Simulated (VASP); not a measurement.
# HfSi under strain, part 2 of 4

Aim: follow the pressure of HfSi through compression, expansion and shear. All runs use PBEsol. Left out of this account: 1 further run (self-consistent run: a reference on another mesh). The start is a cell from a database of measured crystal structures.

VASP 6.6.1; PBEsol; plane waves and PAW (Hf_pv, Si).

Still holding for the runs below: Spin-orbit coupling is off here; with elements this heavy it splits and shifts levels by tenths of an eV or more.

So far, pressure (GPa): step 2 (bands, cell as listed) -2.56.

## Step 3: Bands, volume times 1.04

The cell is expanded evenly, with fractional positions held.

File INCAR:

```
SYSTEM = HfSi
PREC = Accurate
ENCUT = 400
EDIFF = 1E-06
NELM = 100
ISMEAR = -1
SIGMA = 0.05
LREAL = .FALSE.
ALGO = Normal
GGA = PS
NBANDS = 48
LASPH = .TRUE.
LORBIT = 11
LWAVE = .FALSE.
LCHARG = .FALSE.
KPAR = 8
```

File POSCAR:

```
HfSi
1.0
    6.9796551329      0.0000000000      0.0000000000
    0.0000000000      3.8216372712      0.0000000000
    0.0000000000      0.0000000000      5.2917315662
Hf Si
4 4
Direct
    0.1780000000      0.2500000000      0.1240000000
    0.3220000000      0.7500000000      0.6240000000
    0.6780000000      0.2500000000      0.3760000000
    0.8220000000      0.7500000000      0.8760000000
    0.0400000000      0.2500000000      0.6300000000
    0.4600000000      0.7500000000      0.1300000000
    0.5400000000      0.2500000000      0.8700000000
    0.9600000000      0.7500000000      0.3700000000
```

File KPOINTS:

```
Automatic mesh
0
Gamma
5 8 6
0 0 0
```

File KPOINTS_OPT:

```
Line mode
12
Line-mode
Reciprocal
  0.00000000   0.00000000   0.00000000 GAMMA
  0.00000000   0.50000000   0.00000000 X

  0.00000000   0.50000000   0.00000000 X
  0.00000000   0.50000000   0.50000000 S

  0.00000000   0.50000000   0.50000000 S
  0.00000000   0.00000000   0.50000000 Y

  0.00000000   0.00000000   0.50000000 Y
  0.00000000   0.00000000   0.00000000 GAMMA

  0.00000000   0.00000000   0.00000000 GAMMA
  0.50000000   0.00000000   0.00000000 Z

  0.50000000   0.00000000   0.00000000 Z
  0.50000000   0.50000000   0.00000000 U

  0.50000000   0.50000000   0.00000000 U
  0.50000000   0.50000000   0.50000000 R

  0.50000000   0.50000000   0.50000000 R
  0.50000000   0.00000000   0.50000000 T

  0.50000000   0.00000000   0.50000000 T
  0.50000000   0.00000000   0.00000000 Z

  0.00000000   0.00000000   0.50000000 Y
  0.50000000   0.00000000   0.50000000 T

  0.50000000   0.50000000   0.00000000 U
  0.00000000   0.50000000   0.00000000 X

  0.00000000   0.50000000   0.50000000 S
  0.50000000   0.50000000   0.50000000 R
```

PAW data sets: Hf_pv and Si (PBE family, release 64).

On the command line:

```sh
$ mpirun -np 8 vasp_std
```

The log of the run:

```text
[banner, memory and clock lines left out]
running    8 mpi-ranks, on    1 nodes
 distrk:  each k-point on    1 cores,    8 groups
 distr:  one band on    1 cores,    1 groups

 POSCAR found type information on POSCAR HfSi
 POSCAR found :  2 types and       8 ions
 [... a notice as in an earlier step ...]

 [... a notice as in an earlier step ...]

 LDA part: xc-table for (Slater+PW92), standard interpolation
 POSCAR, INCAR and KPOINTS ok, starting setup
 FFT: planning ... GRIDC
 FFT: planning ... GRID_SOFT
 FFT: planning ... GRID
 WAVECAR not read
 entering main loop
       N       E                     dE             d eps       ncg     rms          rms(c)
DAV:   1     0.178418873186E+03    0.17842E+03   -0.23658E+04  5768   0.884E+02
DAV:   2    -0.637953280625E+02   -0.24221E+03   -0.22970E+03  6792   0.245E+02
DAV:   3    -0.751635728135E+02   -0.11368E+02   -0.11200E+02  7456   0.386E+01
DAV:   4    -0.753110380090E+02   -0.14747E+00   -0.14715E+00  7136   0.505E+00
DAV:   5    -0.753129324807E+02   -0.18945E-02   -0.18941E-02  7112   0.540E-01    0.861E+01
DAV:   6    -0.722306263990E+02    0.30823E+01   -0.61750E+00  6864   0.759E+00    0.538E+01
DAV:   7    -0.720327285441E+02    0.19790E+00   -0.32118E+00  7184   0.599E+00    0.746E+00
DAV:   8    -0.719100640023E+02    0.12266E+00   -0.41577E-01  6456   0.215E+00    0.161E+00
DAV:   9    -0.719085327499E+02    0.15313E-02   -0.49232E-02  7304   0.788E-01    0.471E-01
DAV:  10    -0.719083346228E+02    0.19813E-03   -0.13031E-03  6816   0.125E-01    0.146E-01
DAV:  11    -0.719083335944E+02    0.10284E-05   -0.90249E-05  7272   0.322E-02    0.390E-02
DAV:  12    -0.719083324056E+02    0.11888E-05   -0.64175E-06  6512   0.812E-03    0.988E-03
DAV:  13    -0.719083320132E+02    0.39243E-06   -0.77667E-07  4144   0.356E-03
   1 F= -.71908332E+02 E0= -.71899586E+02  d E =-.174912E-01
 Start KPOINTS_OPT (optional k-point list driver)
k-point batch [1-60\144]
       N       E                     dE             ncg
DAV:   1    -0.129933630500E+05   -0.61394E+05     5816
DAV:   2    -0.276453314331E+05   -0.14652E+05     6824
DAV:   3    -0.283651548667E+05   -0.71982E+03     7408
DAV:   4    -0.283758715488E+05   -0.10717E+02     7192
DAV:   5    -0.283760343929E+05   -0.16284E+00     7104
DAV:   6    -0.283760381110E+05   -0.37180E-02     7376
DAV:   7    -0.283760381893E+05   -0.78297E-04     7168
DAV:   8    -0.283760381911E+05   -0.18105E-05     5568
DAV:   9    -0.283760381912E+05   -0.16161E-06     4592
[...]
k-point batch [121-144\144]
       N       E                     dE             ncg
DAV:   1     0.285009403092E+05   -0.42247E+05     2320
DAV:   2     0.223859025413E+05   -0.61150E+04     2784
DAV:   3     0.220927727038E+05   -0.29313E+03     3048
DAV:   4     0.220889938014E+05   -0.37789E+01     2928
DAV:   5     0.220889481565E+05   -0.45645E-01     2808
DAV:   6     0.220889472750E+05   -0.88154E-03     3000
DAV:   7     0.220889472563E+05   -0.18679E-04     2776
DAV:   8     0.220889472559E+05   -0.44296E-06     2288
```

The job ended after 56 s (8 MPI ranks of Intel Xeon Platinum 8488C (Sapphire Rapids), shared host; peak memory 3.8 GiB; 7 min of CPU time).

From OUTCAR (step 3):

```text
  LATTYP: Found a simple orthorhombic cell.
 ALAT       =     3.8216372712
 B/A-ratio  =     1.3846765642
 C/A-ratio  =     1.8263520679

 Found     60 irreducible k-points:

   ENCUT  =  400.0 eV  29.40 Ry    5.42 a.u.  11.38  6.23  8.63*2*pi/ulx,y,z

   NELECT =      56.0000    total number of electrons

 E-fermi :   7.0828

 k-point     1 :       0.0000    0.0000    0.0000
  band No.  band energies     occupation
    ...
     24       4.7042      2.00000
     25       6.3450      2.00000
     26       6.7419      1.99781
     27       6.8039      1.99247
     28       6.8938      1.95538
     29       7.2859      0.03384
     30       7.7660      0.00000
     31       7.9906      0.00000
     32       8.1136      0.00000
     33       8.4310      0.00000
    ...

 k-point     2 :       0.2000    0.0000    0.0000
  band No.  band energies     occupation
    ...
     24       4.6261      2.00000
     25       6.3841      2.00000
     26       6.4285      2.00000
     27       6.4717      1.99999
     28       7.1081      0.75153
     29       7.3664      0.00685
     30       7.4277      0.00202
     31       7.8707      0.00000
     32       8.1518      0.00000
     33       8.6772      0.00000
    ...

  Total       -7.5444649     -6.2378827     -7.4930571      0.0000000      0.0000000      0.0000000
  in kB      -85.6362800    -70.8054284    -85.0527558      0.0000000      0.0000000      0.0000000
  external PRESSURE =     -80.4981547 kB  Pullay stress =       0.0000000 kB

  energy-cutoff  :      400.00
  volume of cell :      141.15
      direct lattice vectors                 reciprocal lattice vectors
     6.979655133  0.000000000  0.000000000     0.143273554  0.000000000  0.000000000
     0.000000000  3.821637271  0.000000000     0.000000000  0.261667953  0.000000000
     0.000000000  0.000000000  5.291731566     0.000000000  0.000000000  0.188974060

 POSITION                                       TOTAL-FORCE (eV/Angst)
 -----------------------------------------------------------------------------------
      1.24238      0.95541      0.65617        -0.245089      0.000000     -0.012995
      2.24745      2.86623      3.30204         0.245089      0.000000     -0.012995
      4.73221      0.95541      1.98969        -0.245089      0.000000      0.012995
      5.73728      2.86623      4.63556         0.245089     -0.000000      0.012995
      0.27919      0.95541      3.33379         0.218487     -0.000000      0.743789
      3.21064      2.86623      0.68793        -0.218487     -0.000000      0.743789
      3.76901      0.95541      4.60381         0.218487     -0.000000     -0.743789
      6.70047      2.86623      1.95794        -0.218487     -0.000000     -0.743789
 -----------------------------------------------------------------------------------
    total drift:                               -0.000000      0.000000      0.000000

  FREE ENERGIE OF THE ION-ELECTRON SYSTEM (eV)
  ---------------------------------------------------
  free  energy   TOTEN  =       -71.9083320132 eV

  energy  without entropy=      -71.8908408331  energy(sigma->0) =      -71.89958642

 total charge
# of ion       s       p       d       tot
------------------------------------------
    1        0.280   6.396   1.666   8.342
    2        0.280   6.396   1.666   8.342
    3        0.280   6.396   1.666   8.342
    4        0.280   6.396   1.666   8.342
    5        0.740   0.951   0.000   1.691
    6        0.740   0.951   0.000   1.691
    7        0.740   0.951   0.000   1.691
    8        0.740   0.951   0.000   1.691
--------------------------------------------------
tot          4.077  29.390   6.665  40.132

[... 5 parts as in an earlier step ...]

[... 6 further parts left out ...]
```

Numbers from this step:

```
SCF cycles              : 13
free energy (TOTEN)     : -71.9083 eV
energy at zero smearing : -71.8996 eV
Fermi energy            : 7.083 eV
pressure                : -8.050 GPa
```

The electronic bands at the labelled points (eV, zero at the Fermi level; # counts the bands kept):

```csv
point,#13,#14,#15,#16,#17,#18,#19,#20
Γ,-0.74,-0.34,-0.28,-0.19,0.20,0.68,0.91,1.03
0.45 of the way,-1.27,-1.27,-0.92,-0.90,0.55,1.53,1.72,1.80
X,-1.92,-1.92,-1.57,-1.57,1.87,1.87,2.46,2.46
0.45 of the way,-1.45,-1.45,-1.18,-1.18,1.07,1.07,1.93,1.93
S,-0.74,-0.74,-0.47,-0.47,0.03,0.03,0.84,0.84
0.45 of the way,-1.51,-1.51,-0.03,-0.03,0.60,0.60,1.39,1.39
Y,-1.27,-1.27,-0.10,-0.10,0.75,0.75,0.85,0.85
0.55 of the way,-0.73,-0.30,-0.19,-0.18,-0.17,0.49,0.51,1.36
Γ,-0.74,-0.34,-0.28,-0.19,0.20,0.68,0.91,1.03
0.45 of the way,-0.76,-0.69,-0.59,-0.02,0.21,0.44,0.74,1.03
Z,-0.72,-0.72,-0.68,-0.68,0.06,0.06,0.99,0.99
0.45 of the way,-1.59,-1.59,-0.85,-0.85,1.16,1.16,1.80,1.80
U,-1.82,-1.82,-1.82,-1.82,2.73,2.73,2.73,2.73
0.55 of the way,-1.64,-1.64,-1.64,-1.64,2.17,2.17,2.17,2.17
R,-1.55,-1.55,-1.55,-1.55,1.85,1.85,1.85,1.85
0.55 of the way,-1.41,-1.41,-0.63,-0.63,0.86,0.86,0.97,0.97
T,-1.30,-1.30,-0.58,-0.58,0.47,0.47,1.21,1.21
0.45 of the way,-1.07,-1.07,-0.54,-0.54,0.57,0.57,0.79,0.79
Z,-0.72,-0.72,-0.68,-0.68,0.06,0.06,0.99,0.99
jump to Y,-1.27,-1.27,-0.10,-0.10,0.75,0.75,0.85,0.85
0.45 of the way,-1.35,-1.35,-0.34,-0.34,0.57,0.57,1.04,1.04
T,-1.30,-1.30,-0.58,-0.58,0.47,0.47,1.21,1.21
jump to U,-1.82,-1.82,-1.82,-1.82,2.73,2.73,2.73,2.73
0.55 of the way,-1.87,-1.87,-1.67,-1.67,2.19,2.19,2.52,2.52
X,-1.92,-1.92,-1.57,-1.57,1.87,1.87,2.46,2.46
jump to S,-0.74,-0.74,-0.47,-0.47,0.03,0.03,0.84,0.84
```

Of the projections kept (Hf, Si), the largest for each band there; the rest of the weight can lie on other orbitals:

```csv
point,#13,#14,#15,#16,#17,#18,#19,#20
Γ,Hf 0.93,Hf 0.77,Hf 0.96,Hf 1.00,Hf 0.70,Hf 0.91,Hf 0.97,Hf 0.91
X,Hf 0.88,Hf 0.88,Hf 0.91,Hf 0.91,Hf 0.98,Hf 0.98,Hf 0.78,Hf 0.78
S,Hf 0.86,Hf 0.86,Hf 0.91,Hf 0.91,Hf 0.95,Hf 0.95,Hf 0.83,Hf 0.83
Y,Hf 0.74,Hf 0.74,Hf 0.83,Hf 0.83,Hf 0.63,Hf 0.63,Hf 0.97,Hf 0.97
Γ,Hf 0.93,Hf 0.77,Hf 0.96,Hf 1.00,Hf 0.70,Hf 0.91,Hf 0.97,Hf 0.91
Z,Hf 0.87,Hf 0.87,Hf 0.86,Hf 0.86,Hf 0.72,Hf 0.72,Hf 0.95,Hf 0.95
```

Force by atom:

```csv
atom,x (eV/Å),y (eV/Å),z (eV/Å),size
Hf1,-0.245,0.000,-0.013,0.245
Hf2,0.245,0.000,-0.013,0.245
Hf3,-0.245,0.000,0.013,0.245
Hf4,0.245,0.000,0.013,0.245
Si5,0.218,0.000,0.744,0.775
Si6,-0.218,0.000,0.744,0.775
Si7,0.218,0.000,-0.744,0.775
Si8,-0.218,0.000,-0.744,0.775
```

 The pressure is -8.05 GPa.

For the pressure, step 2 gave -2.56 GPa; this run, with cell volume +4.0 %, gives -8.05 GPa.

## Step 4: Bands, volume times 1.08

The cell is expanded evenly, with fractional positions held.

INCAR is that of step 3.

Changes to POSCAR since step 3:

```diff
@@ -2,5 +2,5 @@
 1.0
-    6.9796551329      0.0000000000      0.0000000000
-    0.0000000000      3.8216372712      0.0000000000
-    0.0000000000      0.0000000000      5.2917315662
+    7.0680145780      0.0000000000      0.0000000000
+    0.0000000000      3.8700175625      0.0000000000
+    0.0000000000      0.0000000000      5.3587226217
 Hf Si
```

KPOINTS is that of step 3.

KPOINTS_OPT is that of step 3.

On the command line:

```sh
$ mpirun -np 8 vasp_std
```

The log of the run:

```text
[... set-up lines as in an earlier step ...]
 entering main loop
       N       E                     dE             d eps       ncg     rms          rms(c)
DAV:   1     0.176875999917E+03    0.17688E+03   -0.23556E+04  5808   0.878E+02
DAV:   2    -0.635430753265E+02   -0.24042E+03   -0.22784E+03  6816   0.243E+02
DAV:   3    -0.749726778996E+02   -0.11430E+02   -0.11266E+02  7512   0.383E+01
DAV:   4    -0.751187291881E+02   -0.14605E+00   -0.14577E+00  7168   0.504E+00
DAV:   5    -0.751206255255E+02   -0.18963E-02   -0.18960E-02  7128   0.548E-01    0.812E+01
DAV:   6    -0.718858463742E+02    0.32348E+01   -0.66926E+00  6848   0.772E+00    0.510E+01
DAV:   7    -0.716793306096E+02    0.20652E+00   -0.32527E+00  7240   0.595E+00    0.735E+00
DAV:   8    -0.715626331897E+02    0.11670E+00   -0.38624E-01  6536   0.206E+00    0.163E+00
DAV:   9    -0.715603204604E+02    0.23127E-02   -0.50338E-02  7392   0.788E-01    0.519E-01
DAV:  10    -0.715600837254E+02    0.23674E-03   -0.15302E-03  6888   0.132E-01    0.167E-01
DAV:  11    -0.715600842284E+02   -0.50298E-06   -0.10815E-04  7248   0.347E-02    0.471E-02
DAV:  12    -0.715600821367E+02    0.20917E-05   -0.80592E-06  6616   0.911E-03    0.654E-03
DAV:  13    -0.715600818893E+02    0.24746E-06   -0.89865E-07  4168   0.377E-03
   1 F= -.71560082E+02 E0= -.71550918E+02  d E =-.183273E-01
 Start KPOINTS_OPT (optional k-point list driver)
k-point batch [1-60\144]
       N       E                     dE             ncg
DAV:   1    -0.141190086633E+05   -0.62077E+05     5800
DAV:   2    -0.287488795905E+05   -0.14630E+05     6824
DAV:   3    -0.294875621502E+05   -0.73868E+03     7544
DAV:   4    -0.294988393514E+05   -0.11277E+02     7144
DAV:   5    -0.294990122684E+05   -0.17292E+00     7128
DAV:   6    -0.294990164143E+05   -0.41459E-02     7336
DAV:   7    -0.294990165097E+05   -0.95406E-04     7152
DAV:   8    -0.294990165120E+05   -0.22587E-05     5536
DAV:   9    -0.294990165122E+05   -0.20161E-06     4704
[...]
k-point batch [121-144\144]
       N       E                     dE             ncg
DAV:   1     0.281661273801E+05   -0.42157E+05     2320
DAV:   2     0.221716095344E+05   -0.59945E+04     2776
DAV:   3     0.218826480512E+05   -0.28896E+03     3048
DAV:   4     0.218787488605E+05   -0.38992E+01     2912
DAV:   5     0.218786989276E+05   -0.49933E-01     2792
DAV:   6     0.218786979799E+05   -0.94772E-03     2992
DAV:   7     0.218786979602E+05   -0.19745E-04     2816
DAV:   8     0.218786979597E+05   -0.45990E-06     2280
```

It took 56 s on 8 MPI ranks; peak memory 3.9 GiB; 7 min of CPU time.

From OUTCAR (step 4):

```text
  LATTYP: Found a simple orthorhombic cell.
 ALAT       =     3.8700175625
 B/A-ratio  =     1.3846765642
 C/A-ratio  =     1.8263520679

 Found     60 irreducible k-points:

   ENCUT  =  400.0 eV  29.40 Ry    5.42 a.u.  11.53  6.31  8.74*2*pi/ulx,y,z

   NELECT =      56.0000    total number of electrons

 E-fermi :   6.7664

 k-point     1 :       0.0000    0.0000    0.0000
  band No.  band energies     occupation
    ...
     24       4.4064      2.00000
     25       6.0693      2.00000
     26       6.4297      1.99762
     27       6.5173      1.98638
     28       6.6026      1.92730
     29       6.9376      0.06315
     30       7.4199      0.00000
     31       7.6538      0.00000
     32       7.7758      0.00000
     33       8.0631      0.00000
    ...

 k-point     2 :       0.2000    0.0000    0.0000
  band No.  band energies     occupation
    ...
     24       4.3794      2.00000
     25       6.0933      2.00000
     26       6.1406      1.99999
     27       6.1833      1.99998
     28       6.7762      0.90226
     29       7.0374      0.00882
     30       7.1026      0.00240
     31       7.5359      0.00000
     32       7.7896      0.00000
     33       8.2848      0.00000
    ...

  Total      -11.8281187    -10.4787044    -11.9948952      0.0000000      0.0000000      0.0000000
  in kB     -129.2869245   -114.5371895   -131.1098714      0.0000000      0.0000000      0.0000000
  external PRESSURE =    -124.9779951 kB  Pullay stress =       0.0000000 kB

  energy-cutoff  :      400.00
  volume of cell :      146.58
      direct lattice vectors                 reciprocal lattice vectors
     7.068014578  0.000000000  0.000000000     0.141482447  0.000000000  0.000000000
     0.000000000  3.870017563  0.000000000     0.000000000  0.258396760  0.000000000
     0.000000000  0.000000000  5.358722622     0.000000000  0.000000000  0.186611637

 POSITION                                       TOTAL-FORCE (eV/Angst)
 -----------------------------------------------------------------------------------
      1.25811      0.96750      0.66448        -0.197721      0.000000     -0.000131
      2.27590      2.90251      3.34384         0.197721     -0.000000     -0.000131
      4.79211      0.96750      2.01488        -0.197721     -0.000000      0.000131
      5.80991      2.90251      4.69424         0.197721     -0.000000      0.000131
      0.28272      0.96750      3.37600         0.213532      0.000000      0.688150
      3.25129      2.90251      0.69663        -0.213532     -0.000000      0.688150
      3.81673      0.96750      4.66209         0.213532     -0.000000     -0.688150
      6.78529      2.90251      1.98273        -0.213532      0.000000     -0.688150
 -----------------------------------------------------------------------------------
    total drift:                               -0.000000      0.000000     -0.000000

  FREE ENERGIE OF THE ION-ELECTRON SYSTEM (eV)
  ---------------------------------------------------
  free  energy   TOTEN  =       -71.5600818893 eV

  energy  without entropy=      -71.5417545782  energy(sigma->0) =      -71.55091823

 total charge
# of ion       s       p       d       tot
------------------------------------------
    1        0.273   6.368   1.620   8.262
    2        0.273   6.368   1.620   8.262
    3        0.273   6.368   1.620   8.262
    4        0.273   6.368   1.620   8.262
    5        0.738   0.927   0.000   1.665
    6        0.738   0.927   0.000   1.665
    7        0.738   0.927   0.000   1.665
    8        0.738   0.927   0.000   1.665
--------------------------------------------------
tot          4.046  29.180   6.481  39.707

[... 5 parts as in an earlier step ...]

[... 6 further parts left out ...]
```

Numbers from this step:

- free energy (TOTEN): -71.5601 eV
- energy at zero smearing: -71.5509 eV
- Fermi energy: 6.766 eV
- pressure: -12.50 GPa

The electronic bands at the labelled points (eV, zero at the Fermi level; # counts the bands kept):

```csv
point,#13,#14,#15,#16,#17,#18,#19,#20
Γ,-0.70,-0.34,-0.25,-0.16,0.17,0.65,0.89,1.01
0.45 of the way,-1.23,-1.23,-0.86,-0.86,0.54,1.48,1.67,1.73
X,-1.87,-1.87,-1.54,-1.54,1.77,1.77,2.32,2.32
0.55 of the way,-1.32,-1.32,-0.93,-0.93,0.75,0.75,1.77,1.77
S,-0.71,-0.71,-0.43,-0.43,0.04,0.04,0.81,0.81
0.55 of the way,-1.55,-1.55,0.14,0.14,0.63,0.63,1.18,1.18
Y,-1.23,-1.23,-0.11,-0.11,0.68,0.68,0.83,0.83
0.45 of the way,-0.84,-0.32,-0.18,-0.17,-0.09,0.33,0.49,1.34
Γ,-0.70,-0.34,-0.25,-0.16,0.17,0.65,0.89,1.01
0.45 of the way,-0.74,-0.66,-0.57,-0.03,0.20,0.42,0.73,0.97
Z,-0.69,-0.69,-0.65,-0.65,0.02,0.02,0.96,0.96
0.55 of the way,-1.71,-1.71,-0.98,-0.98,1.30,1.30,2.09,2.09
U,-1.77,-1.77,-1.77,-1.77,2.58,2.58,2.58,2.58
0.55 of the way,-1.58,-1.58,-1.58,-1.58,2.08,2.08,2.08,2.08
R,-1.49,-1.49,-1.49,-1.49,1.78,1.78,1.78,1.78
0.55 of the way,-1.36,-1.36,-0.60,-0.60,0.85,0.85,0.93,0.93
T,-1.27,-1.27,-0.56,-0.56,0.44,0.44,1.17,1.17
0.45 of the way,-1.05,-1.05,-0.52,-0.52,0.53,0.53,0.77,0.77
Z,-0.69,-0.69,-0.65,-0.65,0.02,0.02,0.96,0.96
jump to Y,-1.23,-1.23,-0.11,-0.11,0.68,0.68,0.83,0.83
0.45 of the way,-1.31,-1.31,-0.34,-0.34,0.52,0.52,1.00,1.00
T,-1.27,-1.27,-0.56,-0.56,0.44,0.44,1.17,1.17
jump to U,-1.77,-1.77,-1.77,-1.77,2.58,2.58,2.58,2.58
0.45 of the way,-1.81,-1.81,-1.67,-1.67,2.18,2.18,2.41,2.41
X,-1.87,-1.87,-1.54,-1.54,1.77,1.77,2.32,2.32
jump to S,-0.71,-0.71,-0.43,-0.43,0.04,0.04,0.81,0.81
```

Of the projections kept (Hf, Si), the largest for each band there; the rest of the weight can lie on other orbitals:

```csv
point,#13,#14,#15,#16,#17,#18,#19,#20
Γ,Hf 0.93,Hf 0.77,Hf 0.96,Hf 1.00,Hf 0.68,Hf 0.91,Hf 0.97,Hf 0.92
X,Hf 0.88,Hf 0.88,Hf 0.91,Hf 0.91,Hf 0.97,Hf 0.97,Hf 0.78,Hf 0.78
S,Hf 0.86,Hf 0.86,Hf 0.91,Hf 0.91,Hf 0.95,Hf 0.95,Hf 0.83,Hf 0.83
Y,Hf 0.74,Hf 0.74,Hf 0.83,Hf 0.83,Hf 0.59,Hf 0.59,Hf 0.97,Hf 0.97
Γ,Hf 0.93,Hf 0.77,Hf 0.96,Hf 1.00,Hf 0.68,Hf 0.91,Hf 0.97,Hf 0.92
Z,Hf 0.87,Hf 0.87,Hf 0.85,Hf 0.85,Hf 0.72,Hf 0.72,Hf 0.95,Hf 0.95
```

Force by atom:

```csv
atom,x (eV/Å),y (eV/Å),z (eV/Å),size
Hf1,-0.198,0.000,0.000,0.198
Hf2,0.198,0.000,0.000,0.198
Hf3,-0.198,0.000,0.000,0.198
Hf4,0.198,0.000,0.000,0.198
Si5,0.214,0.000,0.688,0.721
Si6,-0.214,0.000,0.688,0.721
Si7,0.214,0.000,-0.688,0.721
Si8,-0.214,0.000,-0.688,0.721
```

 The pressure is -12.50 GPa.

For the pressure, step 2 gave -2.56 GPa; this run, with cell volume +8.0 %, gives -12.5 GPa.

[end of part 2 of 4]

[Lines on the potential files, build, host, timing and source positions are cut from VASP's logs without a mark.]

[Logs are printed without paths, hosts, clocks, repeated set-up lines and the standing remarks that a program may print on its own settings, such as how far it seeks lower states.]

[Hosts, paths, dates, database ids (printed as entryN), source tags and the programs' standing remarks are cut or masked in the printed files.]

[A measured line is paired with the nearest computed mode of its activity, which favours agreement.]

[In band tables of VASP the shares of atoms and orbitals are scaled to a sum of 1 inside the atoms' spheres.]
